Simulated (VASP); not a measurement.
# FeSb2 (Pnnm) in VASP: a series of runs

Runs on FeSb2. Level: PBEsol. Tasks: single point.

Program: VASP 6.6.1. These are calculated values, not measurements. Logs are shortened: lines on timing, memory, paths and dates and some standing lists are left out, and cuts for length are marked.

## 1. The cell of the first run

Symmetry: Pnnm, No. 58, orthorhombic system. Conventional cell: a = 5.579 Å, b = 6.182 Å, c = 2.953 Å, α = 90.00°, β = 90.00°, γ = 90.00°. Fe (site symmetry 2/m) has 6 Sb at 2.42 to 2.46 Å and 2 Fe at 2.95 Å within 3.2 Å. Sb (site symmetry m) has 3 Fe at 2.42 to 2.46 Å and 3 Sb at 2.78 to 2.95 Å within 3.2 Å.

## 2. Single point, PBEsol (16.97 Å³/atom)

INCAR reads:

```
SYSTEM = FeSb2
ALGO = Normal
EDIFF = 1E-7
ENCUT = 520
GGA = PS
ISIF = 2
ISMEAR = 0
LASPH = .True.
LCHARG = .False.
LREAL = .False.
LWAVE = .False.
NBANDS = 27
NELM = 100
PREC = Accurate
SIGMA = 0.1
```

KPOINTS reads:

```
k-points
0
Gamma
  6 6 12
  0 0 0
```

POSCAR reads:

```
FeSb2
1.0
    5.5785981825      0.0000000000      0.0000000000
    0.0000000000      6.1816908959      0.0000000000
    0.0000000000      0.0000000000      2.9532227642
Fe Sb
2 4
Direct
    0.0000000000      0.0000000000      0.0000000000
    0.5000000000      0.5000000000      0.5000000000
    0.1881989387      0.6472863896      0.0000000000
    0.8118010613      0.3527136104      0.0000000000
    0.6881989387      0.8527136104      0.5000000000
    0.3118010613      0.1472863896      0.5000000000
```

Potentials or basis: VASP PAW PBE potentials, release 64 (Fe, Sb).

Launch:

```sh
$ cat potpaw_PBE.64/Fe/POTCAR potpaw_PBE.64/Sb/POTCAR > POTCAR
$ mpirun -np 1 vasp_std > vasp.out
```

OUTCAR:

```text
SYSTEM = FeSb2
   EDIFF = 1E-7
   ENCUT = 520
   GGA = PS
   ISIF = 2
   ISMEAR = 0
   LASPH = .True.
   LREAL = .False.
   NELM = 100
   PREC = Accurate

 ion  position               nearest neighbor table
   1  0.000  0.000  0.000-   3 2.42   4 2.42   5 2.46   6 2.46   5 2.46   6 2.46
   2  0.500  0.500  0.500-   5 2.42   6 2.42   3 2.46   4 2.46   3 2.46   4 2.46
   3  0.188  0.647  0.000-   1 2.42   2 2.46   2 2.46   4 2.78   5 3.40   5 3.40   5 3.40   5 3.40
                             6 3.49   6 3.49   6 3.49   6 3.49
   4  0.812  0.353  0.000-   1 2.42   2 2.46   2 2.46   3 2.78   6 3.40   6 3.40   6 3.40   6 3.40
                             5 3.49   5 3.49   5 3.49   5 3.49
   5  0.688  0.853  0.500-   2 2.42   1 2.46   1 2.46   6 2.78   3 3.40   3 3.40   3 3.40   3 3.40
                             4 3.49   4 3.49   4 3.49   4 3.49
   6  0.312  0.147  0.500-   2 2.42   1 2.46   1 2.46   5 2.78   4 3.40   4 3.40   4 3.40   4 3.40
                             3 3.49   3 3.49   3 3.49   3 3.49

  LATTYP: Found a simple orthorhombic cell.
 ALAT       =     2.9532227642
 B/A-ratio  =     1.8889865845
 C/A-ratio  =     2.0932016951

  Lattice vectors:

 A1 = (   0.0000000000,   0.0000000000,   2.9532227642)
 A2 = (   5.5785981825,   0.0000000000,   0.0000000000)
 A3 = (   0.0000000000,   6.1816908959,   0.0000000000)

Analysis of symmetry for initial positions (statically):
=====================================================================
 Subroutine PRICEL returns:
 Original cell was already a primitive cell.

 Routine SETGRP: Setting up the symmetry group for a
 simple orthorhombic supercell.

 Subroutine GETGRP returns: Found  8 space group operations
 (whereof  4 operations were pure point group operations)
 out of a pool of  8 trial point group operations.

The static configuration has the point symmetry C_2h.
 The point group associated with its full space group is D_2h.

Analysis of symmetry for dynamics (positions and initial velocities):
=====================================================================
 Subroutine PRICEL returns:
 Original cell was already a primitive cell.

 Routine SETGRP: Setting up the symmetry group for a
 simple orthorhombic supercell.

 Subroutine GETGRP returns: Found  8 space group operations
 (whereof  4 operations were pure point group operations)
 out of a pool of  8 trial point group operations.

The dynamic configuration has the point symmetry C_2h.
 The point group associated with its full space group is D_2h.

 Subroutine INISYM returns: Found  8 space group operations
 (whereof  4 operations are pure point group operations),
 and found     1 'primitive' translations

----------------------------------------------------------------------------------------

                                     Primitive cell

  volume of cell :     101.8424

  direct lattice vectors                    reciprocal lattice vectors
     5.578598183  0.000000000  0.000000000     0.179256503  0.000000000  0.000000000
     0.000000000  6.181690896  0.000000000     0.000000000  0.161768037  0.000000000
     0.000000000  0.000000000  2.953222764     0.000000000  0.000000000  0.338613129

  length of vectors
     5.578598183  6.181690896  2.953222764     0.179256503  0.161768037  0.338613129

  position of ions in fractional coordinates (direct lattice)
     0.000000000  0.000000000  0.000000000
     0.500000000  0.500000000  0.500000000
     0.188198939  0.647286390  0.000000000
     0.811801061  0.352713610  0.000000000
     0.688198939  0.852713610  0.500000000
     0.311801061  0.147286390  0.500000000

  ion indices of the primitive-cell ions
   primitive index   ion index
                 1           1
                 2           2
                 3           3
                 4           4
                 5           5
                 6           6

----------------------------------------------------------------------------------------

 KPOINTS: k-points

Automatic generation of k-mesh.
 Grid dimensions read from file:
 generate k-points for:    6    6   12

 Generating k-lattice:

  Cartesian coordinates                     Fractional coordinates (reciprocal lattice)
     0.029876084  0.000000000  0.000000000     0.166666667  0.000000000  0.000000000
     0.000000000  0.026961339  0.000000000     0.000000000  0.166666667  0.000000000
     0.000000000  0.000000000  0.028217761     0.000000000  0.000000000  0.083333333

  Length of vectors
     0.029876084  0.026961339  0.028217761

  Shift w.r.t. Gamma in fractional coordinates (k-lattice)
     0.000000000  0.000000000  0.000000000

 Subroutine IBZKPT returns following result:
 ===========================================

 Found    112 irreducible k-points:

 Following reciprocal coordinates:
            Coordinates               Weight
  0.000000  0.000000  0.000000      1.000000
  0.166667  0.000000  0.000000      2.000000
  0.333333  0.000000  0.000000      2.000000
  0.500000  0.000000  0.000000      1.000000
  0.000000  0.166667  0.000000      2.000000
  0.166667  0.166667  0.000000      4.000000
[... 16 lines left out ...]
  0.333333  0.166667  0.083333      8.000000
  0.500000  0.166667  0.083333      4.000000
 [... further k-points ...]
   k-points           NKPTS =    112   k-points in BZ     NKDIM =    112   number of bands    NBANDS=     27
   number of dos      NEDOS =    301   number of ions     NIONS =      6
   total plane-waves  NPLWV =  48384
   dimension x,y,z NGX =    42 NGY =   48 NGZ =   24
   dimension x,y,z NGXF=    84 NGYF=   96 NGZF=   48
   ions per type =               2   4
   NGX,Y,Z   is equivalent  to a cutoff of  12.52, 12.91, 13.51 a.u.
   NGXF,Y,Z  is equivalent  to a cutoff of  25.03, 25.82, 27.02 a.u.
 SYSTEM =  FeSb2
   PREC   = accura    normal or accurate (medium, high low for compatibility)
   ISTART =      0    job   : 0-new  1-cont  2-samecut
   ICHARG =      2    charge: 1-file 2-atom 10-const
   ISPIN  =      1    spin polarized calculation?
   LNONCOLLINEAR =      F non collinear calculations
   LSORBIT =      F    spin-orbit coupling
   LASPH  =      T    aspherical Exc in radial PAW
   ENCUT  =  520.0 eV  38.22 Ry    6.18 a.u.  10.37 11.49  5.49*2*pi/ulx,y,z
   NELM   =    100;   NELMIN=  2; NELMDL= -5     # of ELM steps
   EDIFF  = 0.1E-06   stopping-criterion for ELM
   LREAL  =      F    real-space projection
   EDIFFG = 0.1E-05   stopping-criterion for IOM
   NSW    =      0    number of steps for IOM
   IBRION =     -1    ionic relax: 0-MD 1-quasi-New 2-CG
   NFREE  =      0    steps in history (QN), initial steepest desc. (CG)
   ISIF   =      2    stress and relaxation
   ISYM   =      2    0-nonsym 1-usesym 2-fastsym
   POTIM  = 0.5000    time-step for ionic-motion
   TEBEG  =    0.0;   TEEND  =   0.0 temperature during run
   PSTRESS=    0.0 pullay stress
   NELECT =      36.0000    total number of electrons
   NUPDOWN=      -1.0000    fix difference up-down
   EMIN   =  10.00;   EMAX   =-10.00  energy-range for DOS
   EFERMI =   0.00;   METHOD = LEGACY
   ISMEAR =     0;   SIGMA  =   0.10  broadening in eV -4-tet -1-fermi 0-gaus
   EFERMI_NEDOS =   21; number of points for ismear=-14 and -15
   IALGO  =     38    algorithm
   IMIX   =      4    mixing-type and parameters
     AMIX     =   0.40;   BMIX     =  1.00
     AMIX_MAG =   1.60;   BMIX_MAG =  1.00
  volume/ion in A,a.u.               =      16.97       114.54
  Fermi-wavevector in a.u.,A,eV,Ry     =   1.157531  2.187417 18.230162  1.339879
  Thomas-Fermi vector in A             =   2.294142
   LORBIT       =      0    0 simple, 1 ext, 2 COOP (PROOUT), +10 PAW based schemes
   GGA     = PS    functional components
   LHFCALC =     F    Hartree Fock is set to
   AEXX    =    0.0000 exact exchange contribution
   IVDW    =     0    specifies the selected vdW correction
   LEPSILON=     F    determine dielectric tensor
   LRPA    =     F    only Hartree local field effects (RPA)
 non-spin polarized calculation
 Gauss-broadening in eV      SIGMA  =   0.10
  energy-cutoff  :      520.00
  volume of cell :      101.84
 maximum number of plane-waves:      2775
 NGX is ok and might be reduce to    42
   NGX = 21   NGY = 23   NGZ = 11

 number of electron      36.0000002 magnetization

 Free energy of the ion-electron system (eV)
  ---------------------------------------------------
  ext. energy  EPLUGINS =         0.00000000
  ---------------------------------------------------
  free energy    TOTEN  =       -35.91485809 eV

  energy without entropy =      -35.91102321  energy(sigma->0) =      -35.91294065

 E-fermi :  10.6669     XC(G=0): -11.9688

 val. band max:       10.6497358553   @ k =   0.0000   0.0000   0.2500
 cond. band min:      10.6705565610   @ k =   0.0000   0.1667   0.3333
 fundamental gap:      0.0208207057
 Fermi energy:        10.6669479542

 k-point     1 :       0.0000    0.0000    0.0000
  band No.  band energies     occupation
      1      -3.3432      2.00000
      2      -0.0709      2.00000
      3       0.2595      2.00000
      4       0.7898      2.00000
      5       3.8144      2.00000
      6       4.8999      2.00000
[... 19 lines left out ...]
     26      18.3568      0.00000
     27      18.7825      0.00000

 k-point     2 :       0.1667    0.0000    0.0000
  band No.  band energies     occupation
      1      -3.2065      2.00000
      2      -0.4151      2.00000
      3       0.3298      2.00000
      4       0.6431      2.00000
      5       4.4839      2.00000
      6       4.5934      2.00000
[... 19 lines left out ...]
     26      18.1707      0.00000
     27      18.3383      0.00000

 k-point     3 :       0.3333    0.0000    0.0000
  band No.  band energies     occupation
      1      -2.8006      2.00000
      2      -1.2834      2.00000
      3       0.5037      2.00000
      4       0.6619      2.00000
      5       3.9474      2.00000
      6       4.4472      2.00000
[... 594 lines left out ...]
      1      -2.5711      2.00000
      2      -1.1264      2.00000
      3       0.0511      2.00000
      4       0.8699      2.00000
      5       4.2366      2.00000
      6       5.1521      2.00000
[... 19 lines left out ...]
     26      16.7132      0.00000
     27      16.9871      0.00000

 k-point    24 :       0.5000    0.1667    0.0833
  band No.  band energies     occupation
      1      -1.9266      2.00000
      2      -1.9266      2.00000
      3       0.4278      2.00000
      4       0.4278      2.00000
      5       4.4961      2.00000
      6       4.4961      2.00000
[... 19 lines left out ...]
     26      16.3948      0.00000
     27      16.7668      0.00000

 [... further k-points ...]
[... 5 lines left out ...]
  --------------------------------------------------------------------------------------
  -------------------------------------------------------------------------------------
  Total       13.1313312     13.0069982     13.2454618     -0.0000000      0.0000000      0.0000000
  in kB      206.5811854    204.6251866    208.3766788     -0.0000000      0.0000000      0.0000000
  external PRESSURE =     206.5276836 kB  Pullay stress =       0.0000000 kB

 VOLUME and BASIS-vectors are now :
 -----------------------------------------------------------------------------
  energy-cutoff  :      520.00
  volume of cell :      101.84
      direct lattice vectors                 reciprocal lattice vectors
     5.578598183  0.000000000  0.000000000     0.179256503  0.000000000  0.000000000
     0.000000000  6.181690896  0.000000000     0.000000000  0.161768037  0.000000000
     0.000000000  0.000000000  2.953222764     0.000000000  0.000000000  0.338613129

 POSITION                                       TOTAL-FORCE (eV/Angst)
 -----------------------------------------------------------------------------------
      0.00000      0.00000      0.00000         0.000000      0.000000      0.000000
      2.78930      3.09085      1.47661         0.000000      0.000000      0.000000
      1.04989      4.00132      0.00000         0.033888      0.052047      0.000000
      4.52871      2.18037      0.00000        -0.033888     -0.052047      0.000000
      3.83919      5.27121      1.47661         0.033888     -0.052047      0.000000
      1.73941      0.91048      1.47661        -0.033888      0.052047      0.000000
 -----------------------------------------------------------------------------------
    total drift:                               -0.000000     -0.000000     -0.000000

  FREE ENERGIE OF THE ION-ELECTRON SYSTEM (eV)
  ---------------------------------------------------
  free  energy   TOTEN  =       -35.9148580944 eV

  energy  without entropy=      -35.9110232126  energy(sigma->0) =      -35.91294065
```

Run time: 7.9 min. Hardware: 1 thread of Intel Xeon 8259CL, shared host; peak memory 0.4 GiB.

Results:

* Free energy: -35.9149 eV
* Pressure: 20.7 GPa
* Largest force: 0.062 eV/Å
* Band gap on the k mesh: zero (bands 18 and 19 overlap by 0.23 eV)

Forces on the atoms (eV/Å):
```
Fe   0.000  0.000  0.000
Fe   0.000  0.000  0.000
Sb   0.034  0.052  0.000
Sb  -0.034 -0.052  0.000
Sb   0.034 -0.052  0.000
Sb  -0.034  0.052  0.000
```

Caveat: the cell stands under pressure; the PAW data sets were made with another functional, which shifts forces and pressure a little; spin-orbit coupling is left out, which moves the levels of the heavy elements; the run has no spin polarisation.

## 3. Single point, PBEsol (17.55 Å³/atom)

This run uses another cell than the first one, of 17.55 Å³/atom.

INCAR reads:

```
SYSTEM = FeSb2
PREC = Accurate
ENCUT = 520
EDIFF = 1E-6
ISMEAR = 0
SIGMA = 0.1
LREAL = .False.
LASPH = .True.
NELM = 80
ALGO = Normal
ISIF = 2
LWAVE = .False.
LCHARG = .True.
GGA = PS
LELF = .True.
LVHAR = .True.
NBANDS = 27
```

KPOINTS reads:

```
regular mesh
0
Gamma
  6 6 12
  0 0 0
```

POSCAR reads:

```
FeSb2
1.0
    5.6301291896      0.0000000000      0.0000000000
    0.0000000000      6.2460985416      0.0000000000
    0.0000000000      0.0000000000      2.9947467469
Fe Sb
2 4
Direct
    0.0000000000      0.0000000000      0.0000000000
    0.5000000000      0.5000000000      0.5000000000
    0.1888463875      0.6470993021      0.0000000000
    0.8111536125      0.3529006979      0.0000000000
    0.6888463875      0.8529006979      0.5000000000
    0.3111536125      0.1470993021      0.5000000000
```

Potentials or basis: VASP PAW PBE potentials, release 64 (Fe, Sb).

Launch:

```sh
$ cat potpaw_PBE.64/Fe/POTCAR potpaw_PBE.64/Sb/POTCAR > POTCAR
$ mpirun -np 1 vasp_std > vasp.out
```

Run time: 7.2 min. Hardware: 1 thread of Intel Xeon 8259CL, shared host; peak memory 0.41 GiB.

Results (log left out):

```
Free energy            : -36.2899 eV
Pressure               : 14.1 GPa
Largest force          : 0.054 eV/Å
Band gap on the k mesh : zero (bands 18 and 19 overlap by 0.22 eV)
```

Forces in eV/Å, atoms in the order of the input:
```
Fe   0.000  0.000  0.000
Fe   0.000  0.000  0.000
Sb   0.029  0.045  0.000
Sb  -0.029 -0.045  0.000
Sb   0.029 -0.045  0.000
Sb  -0.029  0.045  0.000
```

Stress tensor (GPa, compression positive):
```
14.13  0.00  0.00
 0.00 13.98  0.00
 0.00  0.00 14.25
```

Levels at points of the mesh, in eV from the Fermi level:
```
           k point  band 16  band 17  band 18  band 19  band 20  band 21
(0.00, 0.00, 0.00)    -0.40    -0.38    -0.33     1.26     2.93     4.18
(0.50, 0.00, 0.00)    -0.60    -0.44    -0.44     2.87     2.87     3.89
(0.00, 0.50, 0.00)    -0.46    -0.38    -0.38     2.33     2.33     2.83
(0.50, 0.50, 0.00)    -1.27    -0.39    -0.39     1.21     1.21     3.42
(0.00, 0.00, 0.50)    -1.23    -0.46    -0.46     0.31     0.31     1.67
(0.50, 0.00, 0.50)    -1.13    -0.49    -0.49     0.52     0.52     1.41
(0.00, 0.50, 0.50)    -1.22    -0.47    -0.47     0.23     0.23     0.93
(0.50, 0.50, 0.50)    -1.12     0.19     0.19     0.31     0.31     2.25
```

Caveat: the cell stands under pressure; the PAW data sets were made with another functional, which shifts forces and pressure a little; spin-orbit coupling is left out, which moves the levels of the heavy elements; the run has no spin polarisation. Spin polarisation is off, so any magnetic state and its effect on volume and gap are missing.

## 4. Single point, PBEsol (21.22 Å³/atom)

This run uses another cell than the first one, of 21.22 Å³/atom.

INCAR reads:

```
SYSTEM = FeSb2
PREC     = Accurate       ! precision mode
ENCUT    = 520            ! plane-wave cutoff, eV
EDIFF    = 1E-7           ! SCF threshold, eV
ISMEAR   = 0              ! smearing method
SIGMA    = 0.1            ! smearing width, eV
LREAL    = .False.        ! projectors in reciprocal space
LASPH    = .True.         ! aspherical terms in the spheres
NELM     = 80             ! most SCF steps
ALGO     = Normal         ! electronic algorithm
ISIF     = 2              ! what is computed and relaxed
LWAVE    = .False.        ! write WAVECAR
LCHARG   = .True.         ! write CHGCAR
GGA      = PS             ! functional
LELF     = .True.         ! ELF
LVHAR    = .True.       
NBANDS   = 27             ! bands
```

KPOINTS is that of step 3.

POSCAR reads:

```
FeSb2
1.0
    5.9111218590      0.0000000000      0.0000000000
    0.0000000000      6.6183395237      0.0000000000
    0.0000000000      0.0000000000      3.2540156041
Fe Sb
2 4
Direct
    0.0000000000      0.0000000000      0.0000000000
    0.5000000000      0.5000000000      0.5000000000
    0.1937993836      0.6457247555      0.0000000000
    0.8062006164      0.3542752445      0.0000000000
    0.6937993836      0.8542752445      0.5000000000
    0.3062006164      0.1457247555      0.5000000000
```

Launch:

```sh
$ cat potpaw_PBE.64/Fe/POTCAR potpaw_PBE.64/Sb/POTCAR > POTCAR
$ mpirun -np 1 vasp_std > vasp.out
```

Run time: 8.6 min. Hardware: 1 thread of Intel Xeon 8259CL, shared host; peak memory 0.48 GiB.

The run converged. Its results:

* Free energy: -36.3617 eV
* Pressure: -8.9 GPa
* Largest force: 0.019 eV/Å
* Band gap on the k mesh: zero (bands 18 and 19 overlap by 0.13 eV)

Forces on the atoms (eV/Å):
```
Fe   0.000  0.000  0.000
Fe   0.000  0.000  0.000
Sb   0.017  0.009  0.000
Sb  -0.017 -0.009  0.000
Sb   0.017 -0.009  0.000
Sb  -0.017  0.009  0.000
```

Levels at points of the mesh, in eV from the Fermi level:
```csv
k point,band 15,band 16,band 17,band 18,band 19,band 20,band 21,band 22
"(0.00, 0.00, 0.00)",-0.49,-0.31,-0.28,-0.16,0.99,1.97,3.63,3.95
"(0.50, 0.00, 0.00)",-0.35,-0.35,-0.34,-0.34,2.49,2.49,3.27,3.27
"(0.00, 0.50, 0.00)",-0.36,-0.36,-0.15,-0.15,1.88,1.88,2.48,2.48
"(0.50, 0.50, 0.00)",-0.87,-0.87,-0.30,-0.30,0.92,0.92,2.99,2.99
"(0.00, 0.00, 0.50)",-0.88,-0.88,-0.28,-0.28,0.15,0.15,1.36,1.36
"(0.50, 0.00, 0.50)",-0.74,-0.74,-0.33,-0.33,0.25,0.25,1.16,1.16
"(0.00, 0.50, 0.50)",-0.82,-0.82,-0.48,-0.48,0.10,0.10,0.59,0.59
"(0.50, 0.50, 0.50)",-0.77,-0.77,0.12,0.12,0.16,0.16,2.06,2.06
```

Caveat: the cell stands under tension; the PAW data sets were made with another functional, which shifts forces and pressure a little; spin-orbit coupling is left out, which moves the levels of the heavy elements; the run has no spin polarisation. Spin polarisation is off, so any magnetic state and its effect on volume and gap are missing.

## 5. The runs side by side

| cell | gap on the mesh (eV) | pressure (GPa) | largest force (eV/Å) |
| --- | --- | --- | --- |
| a = 5.579, b = 6.182, c = 2.953 Å, 6 atoms, atomic positions A | none | 20.7 | 0.06 |
| a = 5.630, b = 6.246, c = 2.995 Å, 6 atoms, atomic positions B | none | 14.1 | 0.05 |
| a = 5.911, b = 6.618, c = 3.254 Å, 6 atoms, atomic positions C | none | -8.9 | 0.02 |

Alike in all rows: task single point; level PBEsol; potentials or basis VASP PAW PBE potentials, release 64 (Fe, Sb); no spin polarisation; k mesh 6 × 6 × 12; cutoff (eV) 520; smearing gaussian 0.1 eV.

Caveats: the PAW data sets were made with another functional, which shifts forces and pressure a little; spin-orbit coupling is left out, which moves the levels of the heavy elements; the run has no spin polarisation; the cell stands under pressure (at least some runs); the cell stands under tension (at least some runs).

Absolute energies hang on the potentials; compare differences alone.

The gap in the log of VASP goes by the Fermi energy; the results here count the filled bands.